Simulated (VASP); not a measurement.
Set up this calculation in VASP 6.6.1, as the native input.

- Task: single point
- Functional: r2SCAN
- Potentials or basis: VASP PAW PBE potentials, release 64 (Si)
- Cutoff: 520 eV
- k mesh: 1 × 9 × 1
- Occupations: gaussian, width 0.05 eV
- Spin: no spin polarisation
- Dipole correction: yes
- Further INCAR settings: ALGO = Normal; EDIFF = 1e-07; NBANDS = 31; ISYM = 0

The system is Si, a slab with vacuum.

```
Si
1.0
     3.83191    0.00000    0.00000
    -1.91595    3.31853    0.00000
     0.00000    0.00000   28.48386
Si
10
Direct
  0.33333 0.66667 0.26331
  0.66667 0.33333 0.29140
  0.66667 0.33333 0.37463
  0.33333 0.66667 0.40272
  0.33333 0.66667 0.48595
  0.66667 0.33333 0.51405
  0.66667 0.33333 0.59728
  0.33333 0.66667 0.62537
  0.33333 0.66667 0.70860
  0.66667 0.33333 0.73669
```

One way to write it, as run:

POSCAR

```
Si
1.0
    3.8319083582      0.0000000000      0.0000000000
   -1.9159541791      3.3185299832      0.0000000000
    0.0000000000      0.0000000000     28.4838618391
Si
10
Direct
    0.3333333333      0.6666666667      0.2633069927
    0.6666666667      0.3333333333      0.2914008651
    0.6666666667      0.3333333333      0.3746300282
    0.3333333333      0.6666666667      0.4027239007
    0.3333333333      0.6666666667      0.4859530638
    0.6666666667      0.3333333333      0.5140469362
    0.6666666667      0.3333333333      0.5972760993
    0.3333333333      0.6666666667      0.6253699718
    0.3333333333      0.6666666667      0.7085991349
    0.6666666667      0.3333333333      0.7366930073
```

INCAR.step1

```
PREC = Accurate ; ENCUT = 520
ISMEAR = 0 ; SIGMA = 0.05
LREAL = False ; LASPH = True
NELM = 80 ; LDIPOL = True
IDIPOL = 3 ; DIPOL = 0.5 0.5 0.500
NBANDS = 31 ; ISYM = 0
GGA = PE ; ALGO = Normal
EDIFF = 1E-4 ; LWAVE = True
LCHARG = False
```

INCAR.step2

```
PREC = Accurate ; ENCUT = 520
EDIFF = 1E-7 ; ISMEAR = 0
SIGMA = 0.05 ; LREAL = False
LASPH = True ; NELM = 80
ALGO = Normal ; ISIF = 2
LWAVE = False ; LCHARG = False
LDIPOL = True ; IDIPOL = 3
DIPOL = 0.5 0.5 0.500 ; METAGGA = R2SCAN
LMIXTAU = True ; NBANDS = 31
ISYM = 0 ; ISTART = 1
```

KPOINTS

```
Automatic mesh
0
Gamma
  1 9 1
```

Potentials or basis: VASP PAW PBE potentials, release 64 (Si).

Run with:

```bash
$ cat potpaw_PBE.64/Si/POTCAR > POTCAR
$ cp INCAR.step1 INCAR
$ mpirun -np 1 vasp_std > vasp.out
$ cp INCAR.step2 INCAR
$ mpirun -np 1 vasp_std > vasp.out
```

Results of the run:

```
Largest force          : 1.385 eV/Å
Band gap on the k mesh : zero (bands 20 and 21 overlap by 0.22 eV)
```

Caveat: the k points lie up to 1.64 Å⁻¹ apart, too coarse for converged energies, forces and pressures; the PAW data sets were made with another functional, which shifts forces and pressure a little.

Wall time 9.2 min on 1 thread of AMD EPYC 9R45 96-Core Processor (Zen 5) (shared host), peak memory 0.43 GiB.
